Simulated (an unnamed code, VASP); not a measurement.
# VSe2 in two plane-wave programs, part 2 of 3

Aim: how closely do two programs agree when they are given the same cell, functional and k mesh? Of the first pair: The structure shown is the start of the unnamed-code relaxation below; VASP solves that cell, so the two are compared at the walk's first step.

VASP 6.6.1 and the unnamed code.

So far: The structure; the unnamed code: relaxation, PBE.

## (3) VASP: single point, PBE, start cell, pair 1

Level of this step: PBE, spin-polarised from a ferromagnetic start; plane waves and PAW (Se, V_sv) (VASP).

The same cell, functional, mesh and smearing now go to VASP, with its own data sets.

Lines of VASP's logs that name or quote its potential files are left out.

INCAR reads:

```
SYSTEM = VSe2
PREC = Accurate
ENCUT = 400
EDIFF = 1E-06
NELM = 200
ISMEAR = -1
SIGMA = 0.05
LREAL = .FALSE.
ALGO = Normal
GGA = PE
NBANDS = 21
ISPIN = 2
MAGMOM = -0.05 -0.05 0.92
LASPH = .TRUE.
LMAXMIX = 4
LORBIT = 11
LWAVE = .FALSE.
LCHARG = .FALSE.
ISIF = 2
LDIPOL = .TRUE.
IDIPOL = 3
DIPOL = 0.5 0.5 0.314
LVHAR = .TRUE.
GGA_COMPAT = .FALSE.
NELMDL = -8
KPAR = 2
```

POSCAR reads:

```
VSe2
1.0
    3.4249290000      0.0000000000      0.0000000000
   -1.7124640000      2.9660750000      0.0000000000
    0.0000000000      0.0000000000     30.1639080000
Se V
2 1
Direct
    0.3333331798      0.6666665543      0.3670548591
    0.3333331798      0.6666665543      0.2615660743
    0.0000000000      0.0000000000      0.3143104667
```

KPOINTS reads:

```
Automatic mesh
0
Gamma
9 9 1
0 0 0
```

The projector-augmented-wave data sets are Se and V_sv (PBE family, release 64).

On the command line:

```console
mpirun -np 2 vasp_std
```

Numbers of over 12 decimals in the logs are rounded to 6 here.

The program printed:

```text
[banner, memory and clock lines left out]
running    2 mpi-ranks, on    1 nodes
 distrk:  each k-point on    1 cores,    2 groups
 distr:  one band on    1 cores,    1 groups

 POSCAR found type information on POSCAR SeV
 POSCAR found :  2 types and       3 ions
 LDA part: xc-table for (Slater+PW92), standard interpolation
 POSCAR, INCAR and KPOINTS ok, starting setup
 FFT: planning ... GRIDC
 FFT: planning ... GRID_SOFT
 FFT: planning ... GRID
 WAVECAR not read
 entering main loop
       N       E                     dE             d eps       ncg     rms          rms(c)
DAV:   1     0.125036723640E+03    0.12504E+03   -0.10775E+04  1376   0.691E+02
DAV:   2    -0.926914080003E+01   -0.13431E+03   -0.13173E+03  1339   0.197E+02
DAV:   3    -0.208984013945E+02   -0.11629E+02   -0.11437E+02  1199   0.487E+01
DAV:   4    -0.211638206988E+02   -0.26542E+00   -0.26493E+00  1235   0.828E+00
DAV:   5    -0.211676921076E+02   -0.38714E-02   -0.38707E-02  1302   0.984E-01
DAV:   6    -0.211677464782E+02   -0.54371E-04   -0.54370E-04  1304   0.128E-01
DAV:   7    -0.211677477040E+02   -0.12258E-05   -0.12254E-05  1315   0.176E-02
DAV:   8    -0.211677477384E+02   -0.34443E-07   -0.34467E-07   988   0.291E-03    0.185E+01
DAV:   9    -0.262848445241E+02   -0.51171E+01   -0.93351E+01  1063   0.493E+01    0.307E+01
DAV:  10    -0.197230999701E+02    0.65617E+01   -0.12421E+02  1209   0.646E+01    0.113E+01
DAV:  11    -0.184598804006E+02    0.12632E+01   -0.41250E+00  1106   0.116E+01    0.579E+00
DAV:  12    -0.180631116191E+02    0.39677E+00   -0.88365E-01  1221   0.551E+00    0.237E+00
DAV:  13    -0.180319438703E+02    0.31168E-01   -0.17908E-01  1136   0.220E+00    0.134E+00
DAV:  14    -0.180167789627E+02    0.15165E-01   -0.39834E-01  1182   0.325E+00    0.144E+00
[...]
DAV:  30    -0.180928082677E+02   -0.14469E-03   -0.81588E-06   955   0.167E-02    0.396E-03
DAV:  31    -0.180929224379E+02   -0.11417E-03   -0.87839E-07   897   0.558E-03    0.214E-03
DAV:  32    -0.180929586455E+02   -0.36208E-04   -0.24725E-07   869   0.193E-03    0.159E-03
DAV:  33    -0.180929855644E+02   -0.26919E-04   -0.52947E-07   919   0.389E-03    0.141E-03
DAV:  34    -0.180930016458E+02   -0.16081E-04   -0.12500E-07   819   0.138E-03    0.943E-04
DAV:  35    -0.180930041799E+02   -0.25341E-05   -0.46419E-08   769   0.109E-03    0.343E-04
DAV:  36    -0.180930059793E+02   -0.17994E-05   -0.29746E-08   751   0.551E-04    0.138E-04
DAV:  37    -0.180930068045E+02   -0.82521E-06   -0.88990E-09   752   0.333E-04
   1 F= -.18093007E+02 E0= -.18092364E+02  d E =-.128529E-02  mag=     0.9950
```

OUTCAR, selected parts (step 3):

```text
ion  position               nearest neighbor table
   1  0.333  0.667  0.367-   3 2.54   3 2.54   3 2.54
   2  0.333  0.667  0.262-   3 2.54   3 2.54   3 2.54
   3  0.000  0.000  0.314-   1 2.54   2 2.54   1 2.54   2 2.54   1 2.54   2 2.54

  LATTYP: Found a hexagonal cell.
 ALAT       =     3.4249290000
 C/A-ratio  =     8.8071630098

 Subroutine GETGRP returns: Found 12 space group operations
 (whereof  6 operations were pure point group operations)

The static configuration has the point symmetry C_3v.
 The point group associated with its full space group is D_3h.

 Found     12 irreducible k-points:

   k-points           NKPTS =     12   k-points in BZ     NKDIM =     12   number of bands    NBANDS=     21

   dimension x,y,z NGX =    24 NGY =   24 NGZ =  200
   dimension x,y,z NGXF=    48 NGYF=   48 NGZF=  400

   ENCUT  =  400.0 eV  29.40 Ry    5.42 a.u.   5.59  5.59 49.19*2*pi/ulx,y,z

   NELECT =      25.0000    total number of electrons

 k-points in reciprocal lattice and weights: Automatic mesh
   0.00000000  0.00000000  0.00000000       0.012
   0.11111111 -0.00000000  0.00000000       0.074
   0.22222222  0.00000000  0.00000000       0.074
   0.33333333  0.00000000  0.00000000       0.074
   0.44444444  0.00000000  0.00000000       0.074
   0.11111111  0.11111111  0.00000000       0.074
   0.22222222  0.11111111  0.00000000       0.148
   0.33333333  0.11111111  0.00000000       0.148
   0.44444444  0.11111111  0.00000000       0.074
   0.22222222  0.22222222  0.00000000       0.074
   0.33333333  0.22222222  0.00000000       0.148
   0.33333333  0.33333333  0.00000000       0.025

 dipolmoment           0.000000      0.000000     -0.000005 electrons x Angstroem

 average (electrostatic) potential at core
       1 -61.3669       2 -61.3668       3 -84.1894

 E-fermi :  -3.3982

 spin component 1
 k-point     1 :       0.0000    0.0000    0.0000
  band No.  band energies     occupation
    ...
      9      -5.2821      1.00000
     10      -4.6500      1.00000
     11      -4.3430      1.00000
     12      -4.3430      1.00000
     13      -3.5212      0.92125
     14      -1.0748      0.00000
     15      -1.0748      0.00000
     16      -1.0298      0.00000
     17      -1.0298      0.00000
     18       1.1673      0.00000
    ...

 k-point     2 :       0.1111   -0.0000    0.0000
  band No.  band energies     occupation
    ...
      9      -5.1943      1.00000
     10      -5.0198      1.00000
     11      -4.5268      1.00000
     12      -4.1786      1.00000
     13      -3.6037      0.98386
     14      -1.5746      0.00000
     15      -1.5243      0.00000
     16      -1.2733      0.00000
     17      -0.9621      0.00000
     18       1.5465      0.00000
    ...

 k-point     3 :       0.2222    0.0000    0.0000
  band No.  band energies     occupation
    ...
      9      -5.7648      1.00000
     10      -4.9573      1.00000
     11      -4.9264      1.00000
     12      -4.3165      1.00000
     13      -3.8951      0.99995
     14      -2.1544      0.00000
     15      -1.8085      0.00000
     16      -1.7257      0.00000
     17      -0.7477      0.00000
     18       2.1583      0.00000
    ...

 k-point     4 :       0.3333    0.0000    0.0000
  band No.  band energies     occupation
    ...
      9      -6.7535      1.00000
     10      -5.3062      1.00000
     11      -4.6514      1.00000
     12      -4.5284      1.00000
     13      -4.1744      1.00000
     14      -2.3794      0.00000
     15      -2.3373      0.00000
     16      -1.2891      0.00000
     17      -0.5847      0.00000
     18       2.5220      0.00000
    ...

 k-point     5 :       0.4444    0.0000    0.0000
  band No.  band energies     occupation
    ...
      9      -6.8198      1.00000
     10      -5.5252      1.00000
     11      -4.6065      1.00000
     12      -4.4159      1.00000
     13      -4.1507      1.00000
     14      -2.6692      0.00000
     15      -2.5172      0.00000
     16      -0.8374      0.00000
     17      -0.5089      0.00000
     18       1.6405      0.00000
    ...

 k-point     6 :       0.1111    0.1111    0.0000
  band No.  band energies     occupation
    ...
      9      -5.4355      1.00000
     10      -5.0806      1.00000
     11      -5.0176      1.00000
     12      -4.0940      1.00000
     13      -3.7952      0.99964
     14      -2.0132      0.00000
     15      -1.8483      0.00000
     16      -1.7395      0.00000
     17      -0.7952      0.00000
     18       2.0082      0.00000
    ...

  Total       -1.8540714     -1.8540707     -0.6594253     -0.0000003      0.0000000      0.0000000
  in kB       -9.6942836     -9.6942802     -3.4479017     -0.0000016      0.0000000      0.0000000
  external PRESSURE =      -7.6121552 kB  Pullay stress =       0.0000000 kB

  energy-cutoff  :      400.00
  volume of cell :      306.42
      direct lattice vectors                 reciprocal lattice vectors
     3.424929000  0.000000000  0.000000000     0.291976856  0.168572897  0.000000000
    -1.712464000  2.966075000  0.000000000     0.000000000  0.337145891  0.000000000
     0.000000000  0.000000000 30.163908000     0.000000000  0.000000000  0.033152203

 POSITION                                       TOTAL-FORCE (eV/Angst)
 -----------------------------------------------------------------------------------
     -0.00000      1.97738     11.07181        -0.000000      0.000000     -0.159179
     -0.00000      1.97738      7.88986        -0.000000     -0.000000      0.159179
      0.00000      0.00000      9.48083         0.000000      0.000000      0.000000
 -----------------------------------------------------------------------------------
    total drift:                                0.000213      0.000212     -0.000249

  FREE ENERGIE OF THE ION-ELECTRON SYSTEM (eV)
  ---------------------------------------------------
  free  energy   TOTEN  =       -18.0930068045 eV

  energy  without entropy=      -18.0917215100  energy(sigma->0) =      -18.09236416

 vacuum level on the upper side and lower side of the slab         2.085         2.085

 total charge
# of ion       s       p       d       tot
------------------------------------------
    1        1.478   2.309   0.040   3.827
    2        1.478   2.309   0.040   3.827
    3        2.224   6.183   2.991  11.399
--------------------------------------------------
tot          5.180  10.801   3.072  19.053

 magnetization (x)
# of ion       s       p       d       tot
------------------------------------------
    1       -0.001  -0.082   0.005  -0.078
    2       -0.001  -0.082   0.005  -0.078
    3        0.013   0.011   1.015   1.039
--------------------------------------------------
tot          0.010  -0.153   1.026   0.883

[... 6 further parts left out ...]
```

The cell holds one magnetic atom, so no antiferromagnetic order fits into it.

## (4) Differences

Known differences besides the potentials themselves: VASP starts from the moments at which the unnamed code ended; the unnamed code cuts the interaction across the vacuum, VASP repeats the sheet with a dipole correction (LDIPOL); the data sets hold 45 valence electrons in the unnamed code (on its default PAW (the set named soft_2) files) and 25 in VASP; the cutoff is 420 eV in the unnamed code and 400 eV in VASP. Total energies have different zeros and are not compared.

Forces (eV/Å; atoms numbered as in POSCAR):

| atom | unnamed code x, y, z | VASP x, y, z |
| --- | --- | --- |
| Se1 | 0.000, 0.000, -0.187 | 0.000, 0.000, -0.159 |
| Se2 | 0.000, 0.000, 0.187 | 0.000, 0.000, 0.159 |
| V3 | 0.000, 0.000, 0.000 | 0.000, 0.000, 0.000 |

The forces differ by 13 meV/Å r.m.s., which is 17.5 % of the r.m.s. force of 0.075 eV/Å (both taken over all components). Moments aren't recorded for both runs of this pair, so they may hold unlike magnetic states. Where the cell holds vacuum, a pressure given here is an average over it and none of the material.

## (5) Other set-ups

Further runs change the set-up of one program: the unnamed code's method, potentials or start, or VASP's data sets, cutoff or form of LDA. The table gives that difference for each run.

| run | r.m.s. force difference (meV/Å) |
| --- | --- |
| as above | 13 |
| VASP with the data sets Se_sv_GW and V and a cutoff of 620 eV | 17 |

## (6) the unnamed code: single point, PBE, pair 2

With cell and atoms fixed, the geometry can't cause a difference; cores, projectors, grids and the points listed under the comparison can.

The cell is taken from a series of runs on this material, whose earlier steps may have relaxed, scaled, displaced or heated it; both programs get it as it stands.

input.yaml reads:

```yaml
crystal:
  lattice:
    - [3.3394796268, 0.0, 0.0]
    - [-1.6697398134, 2.8920741922, 0.0]
    - [0.0, 0.0, 18.2]
  atoms:
    - { symbol: Se, position: [0.3333333333, 0.6666666667, 0.5878237791] }
    - { symbol: Se, position: [0.3333333333, 0.6666666667, 0.4121762209] }
    - { symbol: V, position: [0.0, 0.0, 0.5], spin: 2.0 }
magnetization:
  spin_polarized: true
kpoints:
  mp_grid: { grid: [9, 9, 1] }
scf:
  occupations: { method: gaussian, width: 0.02 }
hamiltonian:
  xc: pbe
  pseudopotentials: { kind: paw }
output:
  optics:
    e_range: [0, 12]
    de: 0.05
    sigma: 0.1
    nscf_kmesh: { grid: [18, 18, 1] }
    bands: { spectra_wanted_up_to: 12 }
```

On the command line:

```console
dft run input.yaml --threads 4 --pin off --max-ram 8192MiB --backend cpu --events-out ev --progress --plain --runs-dir out
```

The program printed:

```text
[...]
Crystal: 3 atoms, lattice volume = 175.776 Å³
Basis set: ecut = 420 eV, 3493 PW (Γ)
Bands: 29, of which v1, the nominal top of the filled ones, is band 23 counted from 1 (22 counted from 0)
Symmetry: 12 space group operations
[...]
k-points: 12 of 81 (time reversal used)
[...]
Starting moments: Σ|m| = 2 μB on 1 of 3 sites
[...]
k-point 0 ↑: bands = [... 19 lower, -1.4880, -0.8220, -0.8220, -0.1514, 2.5859, 2.5859, 2.6470, 2.6470, ... 2 higher]
  k-point 1 ↑: bands = [... 19 lower, -1.6798, -1.0229, -0.7905, -0.2187, 2.0248, 2.0870, 2.3817, 2.6993, ... 2 higher]
  k-point 2 ↑: bands = [... 19 lower, -1.4584, -1.4181, -1.0382, -0.4973, 1.3675, 1.8090, 1.8480, 2.9082, ... 2 higher]
  k-point 11 ↓: bands = [... 19 lower, -3.0587, -2.9514, -1.2753, 0.8158, 1.8306, 2.4181, 2.6226, 3.5133, ... 2 higher]
[key lines of the parts left out:]
SCF converged after 15 iterations
Magnetization: 1.0000 μB (23.0000 up, 22.0000 down)
Free energy (F): -13852.704607 eV
Fermi energy:    0.005555 eV
```

The job ended after 33 s (4 threads of Intel Xeon Platinum 8488C (Sapphire Rapids), shared host; peak memory 1.6 GiB).

## (7) VASP: single point, PBE, pair 2

The same cell, functional, mesh and smearing now go to VASP, with its own data sets.

INCAR reads:

```
SYSTEM = VSe2
PREC = Accurate
ENCUT = 400
EDIFF = 1E-06
NELM = 200
ISMEAR = 0
SIGMA = 0.02
LREAL = .FALSE.
ALGO = Normal
GGA = PE
NBANDS = 21
ISPIN = 2
MAGMOM = -0.06 -0.06 0.93
LASPH = .TRUE.
LMAXMIX = 4
LORBIT = 11
LWAVE = .FALSE.
LCHARG = .FALSE.
ISIF = 2
GGA_COMPAT = .FALSE.
KPAR = 2
```

POSCAR reads:

```
VSe2
1.0
    3.3394796268      0.0000000000      0.0000000000
   -1.6697398134      2.8920741922      0.0000000000
    0.0000000000      0.0000000000     18.2000000000
Se V
2 1
Direct
    0.3333333333      0.6666666667      0.5878237791
    0.3333333333      0.6666666667      0.4121762209
    0.0000000000      0.0000000000      0.5000000000
```

KPOINTS is that of step 3.

On the command line:

```console
mpirun -np 2 vasp_std
```

The program printed:

```text
[... set-up lines as in an earlier step ...]
 entering main loop
       N       E                     dE             d eps       ncg     rms          rms(c)
DAV:   1     0.139616398001E+03    0.13962E+03   -0.11546E+04  1288   0.761E+02
DAV:   2    -0.957524365150E+01   -0.14919E+03   -0.14493E+03  1188   0.222E+02
DAV:   3    -0.206974228964E+02   -0.11122E+02   -0.10945E+02  1229   0.528E+01
DAV:   4    -0.209411797900E+02   -0.24376E+00   -0.24352E+00  1247   0.852E+00
[...]
DAV:  27    -0.181326490301E+02   -0.23432E-05   -0.22254E-07   832   0.220E-03    0.327E-04
DAV:  28    -0.181326509115E+02   -0.18814E-05   -0.39803E-08   765   0.793E-04    0.190E-04
DAV:  29    -0.181326517504E+02   -0.83890E-06   -0.73804E-09   734   0.284E-04
   1 F= -.18132652E+02 E0= -.18132652E+02  d E =-.660593E-11  mag=     1.0000
```

OUTCAR, selected parts (step 7):

```text
  Total       -0.0725547     -0.0725547     -0.0603255      0.0000000      0.0000000      0.0000000
  in kB       -0.6613274     -0.6613274     -0.5498594      0.0000000      0.0000000      0.0000000
  external PRESSURE =      -0.6241714 kB  Pullay stress =       0.0000000 kB

 POSITION                                       TOTAL-FORCE (eV/Angst)
 -----------------------------------------------------------------------------------
     -0.00000      1.92805     10.69839         0.000000      0.000000      0.030246
     -0.00000      1.92805      7.50161        -0.000000     -0.000000     -0.030246
      0.00000      0.00000      9.10000         0.000000      0.000000      0.000000
 -----------------------------------------------------------------------------------
    total drift:                                0.000000     -0.000000     -0.000000

  FREE ENERGIE OF THE ION-ELECTRON SYSTEM (eV)
  ---------------------------------------------------
  free  energy   TOTEN  =       -18.1326517504 eV

  energy  without entropy=      -18.1326517504  energy(sigma->0) =      -18.13265175

 magnetization (x)
# of ion       s       p       d       tot
------------------------------------------
    1       -0.001  -0.067   0.006  -0.063
    2       -0.001  -0.067   0.006  -0.063
    3        0.012   0.012   0.974   0.998
--------------------------------------------------
tot          0.009  -0.122   0.985   0.873

[... 1 part as in an earlier step ...]

[... 2 further parts left out ...]
[key lines of the parts left out:]
E-fermi :  -1.7902
```

## (8) Differences

What differs besides the data sets and the points named for the pairs above, as far as they apply: the data sets hold 45 valence electrons in the unnamed code (on its default PAW (the set named soft_2) files) and 25 in VASP; site moments are counted in spheres of each program's own size. Total energies have different zeros and are not compared.

Compared:

| quantity | unnamed code | VASP | difference |
| --- | --- | --- | --- |
| gap on the k mesh (eV) | 0.242 | 0.244 | -0.002 |
| total moment (μB) | 1.00 | 1.00 | 0.00 |
| moment on V3 (μB) | 0.93 | 1.00 | -0.07 |
| moment on Se1 (μB) | -0.06 | -0.06 | +0.01 |
| moment on Se2 (μB) | -0.06 | -0.06 | +0.01 |

A gap on the mesh is an upper bound, since the band edges may lie between its points. Where the cell holds vacuum, a pressure given here is an average over it and none of the material.

(Continued in part 3 of 3.)

[Lines on the potential files, build, host, timing and source positions are cut from VASP's logs without a mark.]

[Logs are printed without paths, hosts, clocks, repeated set-up lines and the standing remarks that a program may print on its own settings, such as how far it seeks lower states.]

[Hosts, paths, dates, database ids (printed as entryN), source tags and the programs' standing remarks are cut or masked in the printed files.]

[VASP runs that did not converge can be left out without a line of their own.]
